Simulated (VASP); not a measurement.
## ZrO2: O into a neighbouring O vacancy

How hard is this move in ZrO2: O into a neighbouring O vacancy? Both ends are relaxed first, then a band of images between them. The start is a cell from a database of measured crystal structures.

Main program and level: VASP 6.6.1; PBEsol; plane waves and PAW (Zr_sv, O).

### Step 1. The host crystal

The structure is monoclinic, space group P2_1/c (No. 14). Conventional cell: a = 5.149 Å, b = 5.202 Å, c = 5.323 Å, α = 90.00°, β = 99.16°, γ = 90.00°. Nearest to Zr lie 7 O at 2.05 to 2.27 Å. Nearest to O lie 3 Zr at 2.05 to 2.16 Å. Nearest to O lie 4 Zr at 2.15 to 2.27 Å. Farther neighbours and most contacts between anions are not listed.

### Step 2. Relax the host

First cell and atoms are relaxed at a raised cutoff, so that later runs start from this functional's own cell.

Contents of INCAR:

```
SYSTEM = ZrO2
PREC = Normal
ENCUT = 520
EDIFF = 1E-05
NELM = 120
ISMEAR = 0
SIGMA = 0.1
LREAL = Auto
ALGO = Fast
GGA = PS
NBANDS = 60
LASPH = .TRUE.
LORBIT = 11
LWAVE = .FALSE.
LCHARG = .FALSE.
KPAR = 3
NCORE = 2
IBRION = 2
NSW = 40
ISIF = 3
EDIFFG = -0.03
POTIM = 0.4
```

Contents of POSCAR:

```
ZrO2
1.0
    5.1487000000      0.0000000000      0.0000000000
    0.0000000000      5.2023000000      0.0000000000
   -0.8477618041      0.0000000000      5.2551587544
Zr O
4 8
Direct
    0.2762000000      0.4603000000      0.7090000000
    0.7238000000      0.9603000000      0.7910000000
    0.7238000000      0.5397000000      0.2910000000
    0.2762000000      0.0397000000      0.2090000000
    0.0694000000      0.1685000000      0.8463000000
    0.9306000000      0.6685000000      0.6537000000
    0.9306000000      0.8315000000      0.1537000000
    0.0694000000      0.3315000000      0.3463000000
    0.4490000000      0.7441000000      0.9792000000
    0.5510000000      0.2441000000      0.5208000000
    0.5510000000      0.2559000000      0.0208000000
    0.4490000000      0.7559000000      0.4792000000
```

Contents of KPOINTS:

```
Automatic mesh
0
Gamma
3 3 3
0 0 0
```

PAW data sets: Zr_sv and O (PBE family, release 64).

Run with:

```bash
$ mpirun -np 6 vasp_std
```

The log of the run:

```text
[banner, memory and clock lines left out]
running    6 mpi-ranks, on    1 nodes
 distrk:  each k-point on    2 cores,    3 groups
 distr:  one band on    2 cores,    1 groups

 POSCAR found type information on POSCAR ZrO
 POSCAR found :  2 types and      12 ions
|                                                                             |
|               ----> ADVICE to this user running VASP <----                  |
|                                                                             |
|     You enforced a specific xc type in the INCAR file but a different       |
|     [... a line on the potential file left out ...]
|     I HOPE YOU KNOW WHAT YOU ARE DOING!                                     |
|                                                                             |

 LDA part: xc-table for (Slater+PW92), standard interpolation
 POSCAR, INCAR and KPOINTS ok, starting setup
 FFT: planning ... GRIDC
 FFT: planning ... GRID_SOFT
 FFT: planning ... GRID
 WAVECAR not read
 entering main loop
       N       E                     dE             d eps       ncg     rms          rms(c)
DAV:   1     0.934486442153E+03    0.93449E+03   -0.53751E+04  1200   0.163E+03
DAV:   2    -0.606536419444E+02   -0.99514E+03   -0.95777E+03  1472   0.458E+02
DAV:   3    -0.136503469148E+03   -0.75850E+02   -0.75401E+02  1632   0.121E+02
DAV:   4    -0.141950924141E+03   -0.54475E+01   -0.54423E+01  1928   0.256E+01
DAV:   5    -0.142236184256E+03   -0.28526E+00   -0.28524E+00  1552   0.429E+00    0.532E+01
RMM:   6    -0.119462294905E+03    0.22774E+02   -0.98791E+01  1218   0.334E+01    0.247E+01
RMM:   7    -0.120448933300E+03   -0.98664E+00   -0.18424E+01  1733   0.112E+01    0.107E+01
RMM:   8    -0.120414884337E+03    0.34049E-01   -0.51625E+00  1422   0.841E+00    0.483E+00
RMM:   9    -0.120159884253E+03    0.25500E+00   -0.12575E+00  1533   0.443E+00    0.124E+00
RMM:  10    -0.120265661872E+03   -0.10578E+00   -0.10872E+00  1875   0.286E+00    0.171E+00
RMM:  11    -0.120237419290E+03    0.28243E-01   -0.33279E-01  1692   0.196E+00    0.596E-01
RMM:  12    -0.120251600196E+03   -0.14181E-01   -0.14830E-01  1956   0.107E+00    0.534E-01
RMM:  13    -0.120250252969E+03    0.13472E-02   -0.58611E-02  1912   0.822E-01    0.414E-02
RMM:  14    -0.120253123829E+03   -0.28709E-02   -0.28227E-02  2034   0.413E-01    0.135E-01
RMM:  15    -0.120253994587E+03   -0.87076E-03   -0.88693E-03  2037   0.219E-01    0.172E-01
RMM:  16    -0.120254160681E+03   -0.16609E-03   -0.43317E-03  1961   0.194E-01    0.221E-01
RMM:  17    -0.120254352843E+03   -0.19216E-03   -0.19278E-03  2006   0.110E-01    0.199E-01
RMM:  18    -0.120254388967E+03   -0.36124E-04   -0.54498E-04  2002   0.737E-02    0.165E-01
RMM:  19    -0.120254345689E+03    0.43278E-04   -0.24375E-04  1797   0.510E-02    0.153E-01
RMM:  20    -0.120254330503E+03    0.15186E-04   -0.10485E-04  1696   0.400E-02    0.117E-01
RMM:  21    -0.120254287664E+03    0.42839E-04   -0.98486E-05  1845   0.447E-02    0.660E-02
RMM:  22    -0.120254280817E+03    0.68476E-05   -0.43054E-05  1097   0.249E-02
   1 F= -.12025428E+03 E0= -.12025428E+03  d E =-.120254E+03
 curvature:   0.00 expect dE= 0.000E+00 dE for cont linesearch  0.000E+00
 trial: gam= 0.00000 g(F)=  0.533E-02 g(S)=  0.192E-01 ort = 0.000E+00 (trialstep = 0.100E+01)
 search vector abs. value=  0.246E-01
 bond charge predicted
       N       E                     dE             d eps       ncg     rms          rms(c)
DAV:   1    -0.120343739249E+03   -0.89452E-01   -0.42475E+00  1440   0.119E+01    0.373E+00
RMM:   2    -0.120269057213E+03    0.74682E-01   -0.24682E-01  1390   0.252E+00    0.126E+00
RMM:   3    -0.120257311416E+03    0.11746E-01   -0.87187E-02  1419   0.142E+00    0.241E-01
RMM:   4    -0.120257672660E+03   -0.36124E-03   -0.16103E-02  1634   0.514E-01    0.135E-01
RMM:   5    -0.120258056389E+03   -0.38373E-03   -0.45261E-03  1895   0.229E-01    0.817E-02
RMM:   6    -0.120258230065E+03   -0.17368E-03   -0.11638E-03  1971   0.110E-01    0.391E-02
RMM:   7    -0.120258289926E+03   -0.59861E-04   -0.44753E-04  1904   0.640E-02    0.782E-03
RMM:   8    -0.120258312754E+03   -0.22828E-04   -0.18951E-04  1705   0.362E-02    0.509E-03
RMM:   9    -0.120258318590E+03   -0.58356E-05   -0.52340E-05  1224   0.237E-02
   2 F= -.12025832E+03 E0= -.12025832E+03  d E =-.403777E-02
[...]
3 F= -.12026122E+03 E0= -.12026122E+03  d E =-.693945E-02
[...]
4 F= -.12026573E+03 E0= -.12026573E+03  d E =-.450663E-02
[...]
WARNING in EDDRMM: call to ZHEGV failed, returncode =   6  3     23
[...]
5 F= -.12026695E+03 E0= -.12026695E+03  d E =-.572605E-02
[...]
6 F= -.12026830E+03 E0= -.12026830E+03  d E =-.135567E-02
[...]
7 F= -.12026831E+03 E0= -.12026831E+03  d E =-.136732E-02
 curvature:  -0.77 expect dE=-0.465E-03 dE for cont linesearch -0.322E-06
 trial: gam= 0.19922 g(F)=  0.476E-03 g(S)=  0.129E-03 ort = 0.422E-04 (trialstep = 0.106E+01)
 search vector abs. value=  0.790E-03
 bond charge predicted
       N       E                     dE             d eps       ncg     rms          rms(c)
DAV:   1    -0.120268510108E+03   -0.20002E-03   -0.15281E-01  1272   0.218E+00    0.108E-01
RMM:   2    -0.120268615863E+03   -0.10575E-03   -0.26843E-03  1282   0.297E-01    0.535E-02
RMM:   3    -0.120268601764E+03    0.14099E-04   -0.47095E-04  1564   0.977E-02    0.199E-02
RMM:   4    -0.120268609279E+03   -0.75153E-05   -0.11836E-04  1537   0.389E-02    0.984E-03
RMM:   5    -0.120268610393E+03   -0.11140E-05   -0.18091E-05   981   0.174E-02
   8 F= -.12026861E+03 E0= -.12026861E+03  d E =-.296756E-03
 trial-energy change:   -0.000297  1 .order   -0.000315   -0.000648    0.000018
 step:   1.0286(harm=  1.0286)  dis= 0.00151  next Energy=  -120.268629 (dE=-0.315E-03)
 reached required accuracy - stopping structural energy minimisation
```

Run time: 32 s. Hardware: 6 MPI ranks of Intel Xeon 6975P-C (Granite Rapids), shared host; peak memory 1.1 GiB.

Lines that name or quote the potential files are left out of all logs, and their timing lines are given in words.

From OUTCAR (step 2):

```text
ion  position               nearest neighbor table
   1  0.276  0.460  0.709-   5 2.05   6 2.06   9 2.15   8 2.16  10 2.17  12 2.24  11 2.27   3 3.35
                             4 3.45   4 3.45   2 3.46   2 3.46   3 3.47   3 3.58
   2  0.724  0.960  0.791-   6 2.05   5 2.06  10 2.15   7 2.16   9 2.17  11 2.24  12 2.27   4 3.35
                             3 3.45   3 3.45   1 3.46   1 3.46   4 3.47   4 3.58
   3  0.724  0.540  0.291-   7 2.05   8 2.06  11 2.15   6 2.16  12 2.17  10 2.24   9 2.27   1 3.35
                             2 3.45   2 3.45   4 3.46   4 3.46   1 3.47   1 3.58
   4  0.276  0.040  0.209-   8 2.05   7 2.06  12 2.15   5 2.16  11 2.17   9 2.24  10 2.27   2 3.35
                             1 3.45   1 3.45   3 3.46   3 3.46   2 3.47   2 3.58
   5  0.069  0.169  0.846-   1 2.05   2 2.06   4 2.16
   6  0.931  0.669  0.654-   2 2.05   1 2.06   3 2.16
   7  0.931  0.831  0.154-   3 2.05   4 2.06   2 2.16
   8  0.069  0.331  0.346-   4 2.05   3 2.06   1 2.16
   9  0.449  0.744  0.979-   1 2.15   2 2.17   4 2.24   3 2.27
  10  0.551  0.244  0.521-   2 2.15   1 2.17   3 2.24   4 2.27
  11  0.551  0.256  0.021-   3 2.15   4 2.17   2 2.24   1 2.27
  12  0.449  0.756  0.479-   4 2.15   3 2.17   1 2.24   2 2.27

  LATTYP: Found a simple monoclinic cell.
 ALAT       =     5.1487000000
 B/A-ratio  =     1.0104103949
 C/A-ratio  =     1.0338726281
 COS(beta)  =    -0.1592609202

 Subroutine GETGRP returns: Found  4 space group operations
 (whereof  2 operations were pure point group operations)

The static configuration has the point symmetry S_2 .
 The point group associated with its full space group is C_2h.

 Found     10 irreducible k-points:

   k-points           NKPTS =     10   k-points in BZ     NKDIM =     10   number of bands    NBANDS=     60

   dimension x,y,z NGX =    30 NGY =   30 NGZ =   30
   dimension x,y,z NGXF=    60 NGYF=   60 NGZF=   60

   ENCUT  =  520.0 eV  38.22 Ry    6.18 a.u.   9.57  9.67  9.90*2*pi/ulx,y,z

   NELECT =      96.0000    total number of electrons

 k-points in reciprocal lattice and weights: Automatic mesh
   0.00000000  0.00000000  0.00000000       0.037
   0.33333333  0.00000000  0.00000000       0.074
   0.00000000  0.33333333  0.00000000       0.074
   0.33333333  0.33333333  0.00000000       0.148
   0.00000000  0.00000000  0.33333333       0.074
   0.33333333  0.00000000  0.33333333       0.074
  -0.33333333  0.00000000  0.33333333       0.074
   0.00000000  0.33333333  0.33333333       0.148
   0.33333333  0.33333333  0.33333333       0.148
  -0.33333333  0.33333333  0.33333333       0.148

 average (electrostatic) potential at core
       1 -76.2374       2 -76.2374       3 -76.2374       4 -76.2374       5 -67.4086
       6 -67.4086       7 -67.4086       8 -67.4086       9 -67.7968      10 -67.7968
      11 -67.7968      12 -67.7968

 E-fermi :   6.3387

 k-point     1 :       0.0000    0.0000    0.0000
  band No.  band energies     occupation
    ...
     44       4.9720      2.00000
     45       5.1879      2.00000
     46       5.2734      2.00000
     47       5.6263      2.00000
     48       5.8165      2.00000
     49       9.8089      0.00000
     50      10.1567      0.00000
     51      10.4679      0.00000
     52      10.7523      0.00000
     53      10.8113      0.00000
    ...

 k-point     2 :       0.3333    0.0000    0.0000
  band No.  band energies     occupation
    ...
     44       4.9502      2.00000
     45       5.1028      2.00000
     46       5.2343      2.00000
     47       5.3560      2.00000
     48       5.7595      2.00000
     49       9.5553      0.00000
     50      10.1906      0.00000
     51      10.4396      0.00000
     52      10.4568      0.00000
     53      11.0833      0.00000
    ...

 k-point     3 :       0.0000    0.3333    0.0000
  band No.  band energies     occupation
    ...
     44       4.8816      2.00000
     45       4.8930      2.00000
     46       5.0899      2.00000
     47       5.4614      2.00000
     48       5.5060      2.00000
     49      10.2663      0.00000
     50      10.3923      0.00000
     51      10.4985      0.00000
     52      10.6824      0.00000
     53      10.8193      0.00000
    ...

  Total        0.0332034      0.0144906      0.0176532      0.0000000      0.0000000     -0.0481508
  in kB        0.3800252      0.1658504      0.2020469      0.0000000      0.0000000     -0.5511032
  external PRESSURE =       0.2493075 kB  Pullay stress =       0.0000000 kB

  energy-cutoff  :      520.00
  volume of cell :      139.98
      direct lattice vectors                 reciprocal lattice vectors
     5.134474136  0.000000000 -0.020319085     0.194889452  0.000000000  0.032228305
     0.000000000  5.208672089  0.000000000     0.000000000  0.191987513  0.000000000
    -0.866146944  0.000000000  5.237722010     0.000756049  0.000000000  0.191047720

 POSITION                                       TOTAL-FORCE (eV/Angst)
 -----------------------------------------------------------------------------------
      0.80778      2.37868      3.71207         0.002350      0.007146     -0.008800
      3.02748      4.98302      4.12419        -0.002350      0.007146      0.008800
      3.46055      2.82999      1.50533        -0.002350     -0.007146      0.008800
      1.24085      0.22565      1.09321         0.002350     -0.007146     -0.008800
     -0.38406      0.87501      4.42561         0.008712     -0.005460     -0.008746
      4.21931      3.47934      3.41065        -0.008712     -0.005460      0.008746
      4.65239      4.33366      0.79179        -0.008712      0.005460      0.008746
      0.04901      1.72933      1.80675         0.008712      0.005460     -0.008746
      1.45775      3.86906      5.11838        -0.001601      0.000073     -0.001424
      2.37751      1.26472      2.71788         0.001601      0.000073      0.001424
      2.81058      1.33961      0.09902         0.001601     -0.000073      0.001424
      1.89082      3.94395      2.49952        -0.001601     -0.000073     -0.001424
 -----------------------------------------------------------------------------------
    total drift:                                0.000000      0.000000     -0.000000

  FREE ENERGIE OF THE ION-ELECTRON SYSTEM (eV)
  ---------------------------------------------------
  free  energy   TOTEN  =      -120.2686103929 eV

  energy  without entropy=     -120.2686103929  energy(sigma->0) =     -120.26861039

 reached required accuracy - stopping structural energy minimisation

 total charge
# of ion       s       p       d       tot
------------------------------------------
    1        2.186   6.062   1.423   9.671
    2        2.186   6.062   1.423   9.671
    3        2.186   6.062   1.423   9.671
    4        2.186   6.062   1.423   9.671
    5        1.562   3.516   0.000   5.078
    6        1.562   3.516   0.000   5.078
    7        1.562   3.516   0.000   5.078
    8        1.562   3.516   0.000   5.078
    9        1.556   3.511   0.000   5.067
   10        1.556   3.511   0.000   5.067
   11        1.556   3.511   0.000   5.067
   12        1.556   3.511   0.000   5.067
--------------------------------------------------
tot         21.214  52.357   5.691  79.263

[... 3 further parts left out ...]
```

CONTCAR:

```
ZrO2
   1.00000000000000
     5.1344741356296737    0.0000000000000000   -0.0203190852571057
     0.0000000000000000    5.2086720886812925    0.0000000000000000
    -0.8661469435969672    0.0000000000000000    5.2377220097050214
  Zr              O
     4     8
Direct
     0.2770611089520819    0.4566776373286606    0.7097937731388599
     0.7229388910479180    0.9566776373286608    0.7902062268611401
     0.7229388910479180    0.5433223626713392    0.2902062268611400
     0.2770611089520819    0.0433223626713394    0.2097937731388601
     0.0677808730442471    0.1679907917260264    0.8452129990427244
     0.9322191269557529    0.6679907917260266    0.6547870009572756
     0.9322191269557529    0.8320092082739734    0.1547870009572756
     0.0677808730442471    0.3320092082739736    0.3452129990427245
     0.4490562846140277    0.7428113638548489    0.9789568072862573
     0.5509437153859723    0.2428113638548490    0.5210431927137427
     0.5509437153859723    0.2571886361451509    0.0210431927137426
     0.4490562846140277    0.7571886361451511    0.4789568072862574
```

The gap is read on the k-mesh alone, so it is an upper bound where the band edges lie off the mesh. The PAW data sets were made with PBE, which is usual practice but a small mismatch for other functionals. The run keeps the 4 symmetry operations of its start, so it cannot find a distortion of lower symmetry.

The steps of the relaxation:

```tsv
step	energy less that of the first step (eV)	largest force (eV/Å)	pressure (GPa)	volume (Å³)
1	0.0000	0.1473	-1.48	140.76
2	-0.0040	0.1251	1.74	139.00
3	-0.0069	0.1313	0.50	139.71
4	-0.0114	0.0888	0.22	139.84
5	-0.0127	0.1183	0.01	139.95
6	-0.0140	0.0464	-0.01	140.02
7	-0.0140	0.0395	-0.04	140.02
8	-0.0143	0.0135	0.02	139.98
```

```tsv
cell as run	before	after	change
a (Å)	5.149	5.135	-0.3 %
b (Å)	5.202	5.209	+0.1 %
c (Å)	5.323	5.309	-0.3 %
β (°)	99.16	99.62	+0.5 %
volume (Å³/atom)	11.73	11.67	-0.6 %
```

The atoms that moved most (Å, as changes of fractional coordinates times the final cell):

```tsv
atom	dx	dy	dz	length
Zr2	-0.004	-0.019	-0.004	0.020
Zr3	-0.004	0.019	-0.004	0.020
Zr4	0.004	0.019	0.004	0.020
Zr1	0.004	-0.019	0.004	0.020
O6	0.007	-0.003	0.006	0.010
O7	0.007	0.003	0.006	0.010
O5	-0.007	-0.003	-0.006	0.010
O8	-0.007	0.003	-0.006	0.010
```

The relaxed structure:

```xyz
12
Lattice="5.1345 0.0000 -0.0203 0.0000 5.2087 0.0000 -0.8661 0.0000 5.2377" Properties=species:S:1:pos:R:3 pbc="T T T"
Zr    0.8078    2.3787    3.7121
Zr    3.0275    4.9830    4.1242
Zr    3.4605    2.8300    1.5053
Zr    1.2409    0.2257    1.0932
O    -0.3841    0.8750    4.4256
O     4.2193    3.4793    3.4107
O     4.6524    4.3337    0.7918
O     0.0490    1.7293    1.8068
O     1.4577    3.8691    5.1184
O     2.3775    1.2647    2.7179
O     2.8106    1.3396    0.0990
O     1.8908    3.9439    2.4995
```

A gap read on the k-mesh alone can miss the band edges.

This step gave:

* electronic cycles: 65
* electrons: 96
* free energy (TOTEN): -120.2686 eV
* Fermi energy: 6.339 eV
* labelled metallic, from the levels on this mesh: no
* gap on the k-mesh: 3.713 eV
* least direct gap on the k-mesh: 3.796 eV

The run ended after 8 ionic steps, 0.014 eV below its first step, once forces and stress met EDIFFG = -0.03.

[end of part 1 of 7]

[Lines on the potential files, build, host, timing and source positions are cut from VASP's logs without a mark.]

[Logs are printed without paths, hosts, clocks, repeated set-up lines and the standing remarks that a program may print on its own settings, such as how far it seeks lower states.]

[Hosts, paths, dates, database ids (printed as entryN), source tags and the programs' standing remarks are cut or masked in the printed files.]

[Runs that stopped without an error message from VASP are left out.]
